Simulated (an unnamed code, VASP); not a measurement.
**Cross-check of Y11Al5Si14O52 (amorphous 64SiO2-25Y2O3-11Al2O3 (mol %)) between VASP and the unnamed code**

One calculation is typed for both programs; each brings its own data sets. How far apart do they land? Of the first pair: The structure shown is the start of the unnamed-code relaxation below; VASP solves that cell, so the two are compared at the walk's first step.

Calculated with the unnamed code; plane waves, with VASP 6.6.1 beside it; LDA.

## Step 1: The structure

The cell holds 164 atoms: 28 Si, 22 Y, 10 Al and 104 O. Cell: a = 13.066 Å, b = 12.385 Å, c = 13.455 Å, α = 88.0°, β = 89.8°, γ = 90.5°. As first built, before any earlier steps moved the atoms or strained the cell (in the runner's words): 164 atoms (28 Si, 22 Er, 10 Al, 104 O) placed at random at 4.5 g/cm^3, melted at 5000 K for 10 ps at fixed volume with the Morse and Coulomb pair potential with partial charges (Pedone, Malavasi, Menziani, Cormack and Segre, J. Phys. Chem. B 110, 11780 (2006)). Quenched from 5000 K to 300 K at 10 K/ps and fixed volume, held 10 ps at zero pressure, then minimised at fixed cell. Then Er was replaced by Y and the cell scaled by 1.01 (the potential has no terms for the new elements, so the cell is a start for a DFT relaxation).

## Step 2: unnamed code: relaxation, LDA

The unnamed code runs on its PAW soft_1 files.

The two programs are compared at the cell with which this relaxation starts, whose forces are those of its first step.

input.yaml

```yaml
crystal:
  lattice:
    - [13.06554, -0.05673, 0.02585]
    - [-0.05673, 12.38302, 0.22794]
    - [0.02585, 0.22794, 13.45293]
  atoms:
    - { symbol: Si, position: [0.82774, 0.75157, 0.37687] }
    - { symbol: Si, position: [0.46902, 0.4841, 0.14396] }
    - { symbol: Si, position: [0.01665, 0.05938, 0.06956] }
    - { symbol: Si, position: [0.73571, 0.56279, 0.52116] }
    - { symbol: Si, position: [0.2334, 0.75, 0.24855] }
    - { symbol: Si, position: [0.29685, 0.21926, 0.70796] }
    - { symbol: Si, position: [0.63404, 0.0428, 0.21405] }
    - { symbol: Si, position: [0.70927, 0.5052, 0.12265] }
    - { symbol: Si, position: [0.34882, 0.26729, 0.41902] }
    - { symbol: Si, position: [0.41281, 0.94392, 0.4817] }
    - { symbol: Si, position: [0.27251, 0.59333, 0.48646] }
    - { symbol: Si, position: [0.09275, 0.08624, 0.66827] }
    - { symbol: Si, position: [0.37185, 0.13382, 0.91097] }
    - { symbol: Si, position: [0.46558, 0.06913, 0.64517] }
    - { symbol: Si, position: [0.65547, 0.66993, 0.26108] }
    - { symbol: Si, position: [0.19324, 0.44679, 0.6718] }
    - { symbol: Si, position: [0.5721, 0.40313, 0.84288] }
    - { symbol: Si, position: [0.0463, 0.31878, 0.02794] }
    - { symbol: Si, position: [0.42084, 0.69827, 0.01987] }
    - { symbol: Si, position: [0.43512, 0.78339, 0.67881] }
    - { symbol: Si, position: [0.88832, 0.19794, 0.72557] }
    - { symbol: Si, position: [0.79458, 0.19184, 0.50904] }
    - { symbol: Si, position: [0.31919, 0.51681, 0.31463] }
    - { symbol: Si, position: [0.825, 0.96352, 0.76749] }
    - { symbol: Si, position: [0.7826, 0.09618, 0.04065] }
    - { symbol: Si, position: [0.03924, 0.68547, 0.60154] }
    - { symbol: Si, position: [0.16929, 0.35659, 0.21568] }
    - { symbol: Si, position: [0.65768, 0.81923, 0.69653] }
    - { symbol: "Y", position: [0.96057, 0.6071, 0.026] }
    - { symbol: "Y", position: [0.9559, 0.9458, 0.5228] }
    - { symbol: "Y", position: [0.63516, 0.12013, 0.83217] }
    - { symbol: "Y", position: [0.76714, 0.38815, 0.32229] }
    - { symbol: "Y", position: [0.60819, 0.83145, 0.04151] }
    - { symbol: "Y", position: [0.01171, 0.81754, 0.77816] }
    - { symbol: "Y", position: [0.235, 0.91854, 0.02826] }
    - { symbol: "Y", position: [0.5548, 0.17389, 0.38103] }
    - { symbol: "Y", position: [0.36578, 0.17955, 0.17381] }
    - { symbol: "Y", position: [0.67649, 0.6216, 0.89427] }
    - { symbol: "Y", position: [0.21658, 0.57699, 0.08672] }
    - { symbol: "Y", position: [0.18156, 0.85417, 0.43595] }
    - { symbol: "Y", position: [0.01573, 0.80545, 0.19955] }
    - { symbol: "Y", position: [0.9557, 0.42987, 0.55282] }
    - { symbol: "Y", position: [0.52202, 0.45421, 0.41298] }
    - { symbol: "Y", position: [0.43196, 0.91371, 0.22146] }
    - { symbol: "Y", position: [0.56087, 0.28171, 0.61683] }
    - { symbol: "Y", position: [0.54869, 0.74709, 0.481] }
    - { symbol: "Y", position: [0.22234, 0.67397, 0.82637] }
    - { symbol: "Y", position: [0.25452, 0.94199, 0.77081] }
    - { symbol: "Y", position: [0.8183, 0.392, 0.90763] }
    - { symbol: "Y", position: [0.04391, 0.56757, 0.33621] }
    - { symbol: Al, position: [0.82594, 0.61884, 0.71395] }
    - { symbol: Al, position: [0.79139, 0.00017, 0.37613] }
    - { symbol: Al, position: [0.00783, 0.05079, 0.29827] }
    - { symbol: Al, position: [0.16882, 0.44818, 0.90082] }
    - { symbol: Al, position: [0.5392, 0.55542, 0.65186] }
    - { symbol: Al, position: [0.97613, 0.30875, 0.35382] }
    - { symbol: Al, position: [0.85457, 0.30201, 0.12209] }
    - { symbol: Al, position: [0.37701, 0.35433, 0.98801] }
    - { symbol: Al, position: [0.11553, 0.19826, 0.46075] }
    - { symbol: Al, position: [0.86379, 0.81049, 0.95788] }
    - { symbol: O, position: [0.92032, 0.45448, 0.38486] }
    - { symbol: O, position: [0.21136, 0.12221, 0.6954] }
    - { symbol: O, position: [0.03928, 0.31044, 0.48003] }
    - { symbol: O, position: [0.24611, 0.22347, 0.47407] }
    - { symbol: O, position: [0.89352, 0.03451, 0.04974] }
    - { symbol: O, position: [0.69879, 0.46415, 0.45495] }
    - { symbol: O, position: [0.72167, 0.71094, 0.7393] }
    - { symbol: O, position: [0.83276, 0.87047, 0.42721] }
    - { symbol: O, position: [0.11627, 0.69112, 0.6992] }
    - { symbol: O, position: [0.81968, 0.06393, 0.49183] }
    - { symbol: O, position: [0.25491, 0.33198, 0.66885] }
    - { symbol: O, position: [0.08796, 0.33557, 0.91582] }
    - { symbol: O, position: [0.58656, 0.49975, 0.10633] }
    - { symbol: O, position: [0.11465, 0.56971, 0.94917] }
    - { symbol: O, position: [0.74835, 0.38336, 0.1473] }
    - { symbol: O, position: [0.46225, 0.38056, 0.8919] }
    - { symbol: O, position: [0.67119, 0.21104, 0.51374] }
    - { symbol: O, position: [0.33225, 0.782, 0.74571] }
    - { symbol: O, position: [0.21698, 0.49428, 0.78347] }
    - { symbol: O, position: [0.07164, 0.09248, 0.54891] }
    - { symbol: O, position: [0.8098, 0.52394, 0.61469] }
    - { symbol: O, position: [0.08261, 0.38859, 0.29491] }
    - { symbol: O, position: [0.93075, 0.69432, 0.66888] }
    - { symbol: O, position: [0.0986, 0.96078, 0.70461] }
    - { symbol: O, position: [0.12003, 0.38436, 0.1032] }
    - { symbol: O, position: [0.73213, 0.76632, 0.29916] }
    - { symbol: O, position: [0.38963, 0.18257, 0.33694] }
    - { symbol: O, position: [0.81124, 0.09743, 0.76701] }
    - { symbol: O, position: [0.63356, 0.61517, 0.5698] }
    - { symbol: O, position: [0.2534, 0.45807, 0.21589] }
    - { symbol: O, position: [0.88343, 0.91796, 0.86677] }
    - { symbol: O, position: [0.38379, 0.57937, 0.42396] }
    - { symbol: O, position: [0.79671, 0.66043, 0.46169] }
    - { symbol: O, position: [0.57713, 0.10505, 0.6835] }
    - { symbol: O, position: [0.29734, 0.63932, 0.24023] }
    - { symbol: O, position: [0.47908, 0.04912, 0.52391] }
    - { symbol: O, position: [0.52712, 0.69789, 0.95513] }
    - { symbol: O, position: [0.20922, 0.54119, 0.38997] }
    - { symbol: O, position: [0.89922, 0.29608, 0.24101] }
    - { symbol: O, position: [0.47908, 0.89738, 0.3889] }
    - { symbol: O, position: [0.60729, 0.7086, 0.15706] }
    - { symbol: O, position: [0.6019, 0.92658, 0.17314] }
    - { symbol: O, position: [0.04962, 0.94874, 0.38281] }
    - { symbol: O, position: [0.02167, 0.19528, 0.06917] }
    - { symbol: O, position: [0.44458, 0.50459, 0.2604] }
    - { symbol: O, position: [0.94105, 0.71631, 0.89512] }
    - { symbol: O, position: [0.45602, 0.66352, 0.63262] }
    - { symbol: O, position: [0.0724, 0.43016, 0.66228] }
    - { symbol: O, position: [0.00598, 0.15439, 0.72554] }
    - { symbol: O, position: [0.40285, 0.97858, 0.70516] }
    - { symbol: O, position: [0.81797, 0.54412, 0.82639] }
    - { symbol: O, position: [0.32379, 0.21681, 0.82461] }
    - { symbol: O, position: [0.30617, 0.02028, 0.90763] }
    - { symbol: O, position: [0.85239, 0.23261, 0.61166] }
    - { symbol: O, position: [0.34296, 0.39127, 0.37435] }
    - { symbol: O, position: [0.09584, 0.00514, 0.9957] }
    - { symbol: O, position: [0.18822, 0.78465, 0.13696] }
    - { symbol: O, position: [0.91994, 0.77784, 0.07507] }
    - { symbol: O, position: [0.89645, 0.92602, 0.67755] }
    - { symbol: O, position: [0.22127, 0.24119, 0.21643] }
    - { symbol: O, position: [0.35222, 0.21122, 0.00644] }
    - { symbol: O, position: [0.87762, 0.03384, 0.28594] }
    - { symbol: O, position: [0.04942, 0.80526, 0.54472] }
    - { symbol: O, position: [0.53991, 0.80889, 0.74269] }
    - { symbol: O, position: [0.61096, 0.29895, 0.77874] }
    - { symbol: O, position: [0.29474, 0.97134, 0.47576] }
    - { symbol: O, position: [0.40604, 0.58009, 0.082] }
    - { symbol: O, position: [0.30676, 0.70036, 0.96991] }
    - { symbol: O, position: [0.2554, 0.51948, 0.58786] }
    - { symbol: O, position: [0.73338, 0.7746, 0.95691] }
    - { symbol: O, position: [0.93566, 0.38773, 0.03628] }
    - { symbol: O, position: [0.5839, 0.63728, 0.35728] }
    - { symbol: O, position: [0.72358, 0.10253, 0.14876] }
    - { symbol: O, position: [0.42793, 0.36545, 0.11076] }
    - { symbol: O, position: [0.03213, 0.59247, 0.51855] }
    - { symbol: O, position: [0.24983, 0.71619, 0.50725] }
    - { symbol: O, position: [0.4604, 0.27831, 0.48082] }
    - { symbol: O, position: [0.12934, 0.73742, 0.3168] }
    - { symbol: O, position: [0.42949, 0.81069, 0.08351] }
    - { symbol: O, position: [0.054, 0.61468, 0.16132] }
    - { symbol: O, position: [0.86925, 0.29739, 0.79354] }
    - { symbol: O, position: [0.51472, 0.44219, 0.58552] }
    - { symbol: O, position: [0.43245, 0.84435, 0.5664] }
    - { symbol: O, position: [0.32913, 0.01254, 0.13468] }
    - { symbol: O, position: [0.16219, 0.83044, 0.86435] }
    - { symbol: O, position: [0.57332, 0.5196, 0.77536] }
    - { symbol: O, position: [0.77976, 0.55856, 0.0329] }
    - { symbol: O, position: [0.5233, 0.10333, 0.22238] }
    - { symbol: O, position: [0.66978, 0.0395, 0.33275] }
    - { symbol: O, position: [0.0473, 0.17346, 0.34851] }
    - { symbol: O, position: [0.70714, 0.03772, 0.96353] }
    - { symbol: O, position: [0.27476, 0.44293, 0.97964] }
    - { symbol: O, position: [0.72631, 0.5598, 0.23444] }
    - { symbol: O, position: [0.40341, 0.18775, 0.65061] }
    - { symbol: O, position: [0.65917, 0.43136, 0.92466] }
    - { symbol: O, position: [0.80772, 0.22623, 0.01797] }
    - { symbol: O, position: [0.29671, 0.84559, 0.29881] }
    - { symbol: O, position: [0.04664, 0.00294, 0.17912] }
    - { symbol: O, position: [0.60538, 0.33064, 0.32924] }
    - { symbol: O, position: [0.70479, 0.92462, 0.75783] }
    - { symbol: O, position: [0.92953, 0.71626, 0.31852] }
    - { symbol: O, position: [0.84492, 0.26458, 0.42016] }
    - { symbol: O, position: [0.49174, 0.10918, 0.89857] }
    - { symbol: O, position: [0.65134, 0.83373, 0.57776] }
kpoints:
  mp_grid: { grid: [1, 1, 1] }
hamiltonian:
  xc: lda
  pseudopotentials: { kind: paw, paw: { folder: soft_1 }, xc_functional: pbe }
scf:
  occupations: { method: fixed }
output:
  forces: true
  eigenvalues: true
  stress: true
relax:
  f_tol: 0.05
  max_steps: 70
```

The run is started by

```bash
$ dft run input.yaml --threads 4 --pin off --max-ram 8192MiB --backend cpu --events-out ev --progress --plain --runs-dir out
```

Numbers of over 12 decimals in the logs are rounded to 6 here.

What it wrote:

```text
Warning: output.stress: scf.convergence.dr2_threshold = 1e-7 eV (the SCF's general default) is looser than the 1.08e-8 eV advised for a printed stress (1e-10 eV for each atom of the cell: 164, of which 108 are counted). What an SCF threshold leaves in a stress goes as its square root, and in the free energy as the threshold itself, and one threshold admits the most on a small cell: [figures from the program's tests c [...]
Engine: dft, x86_64-unknown-linux-gnu
Pseudopotentials: kind: paw
Pseudopotential: Si, paw, valence charge 4, recommended cutoff 420 eV (normal), soft_1/Si.paw
Pseudopotential: Y, paw, valence charge 11, recommended cutoff 420 eV (normal), soft_1/Y.paw
Pseudopotential: Al, paw, valence charge 3, recommended cutoff 420 eV (normal), soft_1/Al.paw
Pseudopotential: O, paw, valence charge 6, recommended cutoff 420 eV (normal), soft_1/O.paw
Functional definition: SPW92
  exchange = slater_x
  correlation = pw_c
Crystal: 164 atoms, lattice volume = 2175.830 Å³
Basis set: ecut = 420 eV, 42519 PW (Γ)
Bands: 668, of which v1, the nominal top of the filled ones, is band 504 counted from 1 (503 counted from 0)
Symmetry: 1 space group operations
Space group: P1 (ITA 1), of the structure as read, at distance tolerance 1.3e-4 Å
k-points: 1
Non-local potential: Si, projectors of the file, l = 0: 2, l = 1: 2, l = 2: 1
Non-local potential: Y, projectors of the file, l = 0: 3, l = 1: 2, l = 2: 2, l = 3: 1
Non-local potential: Al, projectors of the file, l = 0: 2, l = 1: 2, l = 2: 1
Non-local potential: O, projectors of the file, l = 0: 2, l = 1: 2, l = 2: 1
PAW form: soft (Blöchl's): semilocal exchange-correlation on the pseudo side does not see the compensation charge
PAW frozen core: Si, regenerated for the run's functional, and the local potential with it (the file was generated under x = pbe(κ = 0.804, μ = 0.219515), c = pbe(β = 0.066725))
PAW frozen core: Y, regenerated for the run's functional, and the local potential with it (the file was generated under x = pbe(κ = 0.804, μ = 0.219515), c = pbe(β = 0.066725))
PAW frozen core: Al, regenerated for the run's functional, and the local potential with it (the file was generated under x = pbe(κ = 0.804, μ = 0.219515), c = pbe(β = 0.066725))
PAW frozen core: O, regenerated for the run's functional, and the local potential with it (the file was generated under x = pbe(κ = 0.804, μ = 0.219515), c = pbe(β = 0.066725))
PAW one-centre angular grid: Si, 110 points (default); XC on 64 Gauss nodes
PAW one-centre angular grid: Y, 590 points (default); XC on 64 Gauss nodes
PAW one-centre angular grid: Al, 110 points (default); XC on 64 Gauss nodes
PAW one-centre angular grid: O, 110 points (default); XC on 64 Gauss nodes
Initial density: superposition of atomic densities (chi_scale 0.1, normalization cell, long waves 7 % of neutral atoms (reshape's long-wave potential 1.07 eV rms, cloud 2.56 Å wide))
Initial wavefunctions: pseudopotential atomic-orbital guess
Functional: x = slater, c = lda
SCF iter   1: F=—  HF=-162653.643026 eV  |F-HF|=—  |Δ(HF+E_count)|=         —  Δρ=8.06e-2  dr2=2.55e2  ethr=3.10e-3  ⟨swp⟩=5.0  Hψ=2227  notcnv=0  defer=161
preconditioner: auto → Resta (q_TF=auto, 2.400 Å⁻¹)  ε∞=4.2  [insulator: Δε(μ)=0.332 eV  Ē_g=12.748 eV  n_scr=496 (ndim 8)  ℏωp=23.0 eV  f_vac=0.026  ε∞_Penn≈4.2]
SCF iter   2: F=—  HF=-162589.078918 eV  |F-HF|=—  |Δ(HF+E_count)|=    6.46e1  Δρ=3.85e-2  dr2=6.08e1  ethr=3.10e-3  ⟨swp⟩=3.0  Hψ=1260  notcnv=0  defer=160
SCF iter   3: F=—  HF=-162571.145105 eV  |F-HF|=—  |Δ(HF+E_count)|=    1.79e1  Δρ=1.77e-2  dr2=1.15e1  ethr=3.10e-3  ⟨swp⟩=3.0  Hψ=1101  notcnv=0  defer=159
SCF iter   4: F=—  HF=-162568.006843 eV  |F-HF|=—  |Δ(HF+E_count)|=    3.14e0  Δρ=7.12e-3  dr2=1.13e0  ethr=1.14e-3  ⟨swp⟩=3.0  Hψ=1091  notcnv=0  defer=162
SCF iter   5: F=—  HF=-162567.847597 eV  |F-HF|=—  |Δ(HF+E_count)|=   1.59e-1  Δρ=4.76e-3  dr2=4.89e-1  ethr=1.13e-4  ⟨swp⟩=3.0  Hψ=840  notcnv=0  defer=162
[...]
- { symbol: Al, position: [0.378472, 0.353978, 0.987580] }
    - { symbol: Al, position: [0.115389, 0.198494, 0.461627] }
    - { symbol: Al, position: [0.862131, 0.807682, 0.955487] }
    - { symbol: O, position: [0.923833, 0.455306, 0.384700] }
    - { symbol: O, position: [0.208221, 0.125708, 0.697579] }
    - { symbol: O, position: [0.040392, 0.311038, 0.479196] }
    - { symbol: O, position: [0.246085, 0.223003, 0.469858] }
    - { symbol: O, position: [0.895705, 0.042100, 0.049397] }
    - { symbol: O, position: [0.701630, 0.469148, 0.453789] }
    - { symbol: O, position: [0.721577, 0.708162, 0.740434] }
    - { symbol: O, position: [0.833015, 0.872636, 0.424840] }
    - { symbol: O, position: [0.115624, 0.694168, 0.698394] }
    - { symbol: O, position: [0.819224, 0.066208, 0.490871] }
    - { symbol: O, position: [0.255845, 0.333434, 0.673169] }
    - { symbol: O, position: [0.086526, 0.340355, 0.917579] }
    - { symbol: O, position: [0.586319, 0.497038, 0.109633] }
    - { symbol: O, position: [0.116734, 0.569958, 0.949961] }
    - { symbol: O, position: [0.750656, 0.386667, 0.152313] }
    - { symbol: O, position: [0.464760, 0.382117, 0.894041] }
    - { symbol: O, position: [0.671232, 0.211591, 0.513303] }
    - { symbol: O, position: [0.333815, 0.782246, 0.744695] }
    - { symbol: O, position: [0.213562, 0.496417, 0.782296] }
    - { symbol: O, position: [0.071866, 0.094238, 0.550958] }
    - { symbol: O, position: [0.811991, 0.526180, 0.613760] }
    - { symbol: O, position: [0.083848, 0.387671, 0.293616] }
    - { symbol: O, position: [0.931158, 0.693863, 0.670467] }
    - { symbol: O, position: [0.098721, 0.963661, 0.707595] }
[...]
- { symbol: O, position: [0.296230, 0.842206, 0.297843] }
    - { symbol: O, position: [0.044839, 0.00615605, 0.180796] }
    - { symbol: O, position: [0.607210, 0.332116, 0.332344] }
    - { symbol: O, position: [0.705790, 0.920490, 0.755496] }
    - { symbol: O, position: [0.928739, 0.718312, 0.317883] }
    - { symbol: O, position: [0.845469, 0.267575, 0.423210] }
    - { symbol: O, position: [0.492071, 0.107801, 0.895741] }
    - { symbol: O, position: [0.653177, 0.830309, 0.579433] }
```

Elapsed: 3 min, on 4 threads of Intel Xeon 6975P-C (Granite Rapids), shared host; peak memory 3.6 GiB.

In the SCF lines HF is the Harris–Foulkes energy and dr2 the Hartree energy of the density residual, in eV; the loop may stop once dr2 is under the threshold and the program's other checks hold. Hψ counts applications of the Hamiltonian.

(Part 1 of 2 ends here.)

[Lines on the potential files, build, host, timing and source positions are cut from VASP's logs without a mark.]

[Logs are printed without paths, hosts, clocks, repeated set-up lines and the standing remarks that a program may print on its own settings, such as how far it seeks lower states.]

[Hosts, paths, dates, database ids (printed as entryN), source tags and the programs' standing remarks are cut or masked in the printed files.]

[VASP runs that did not converge can be left out without a line of their own.]
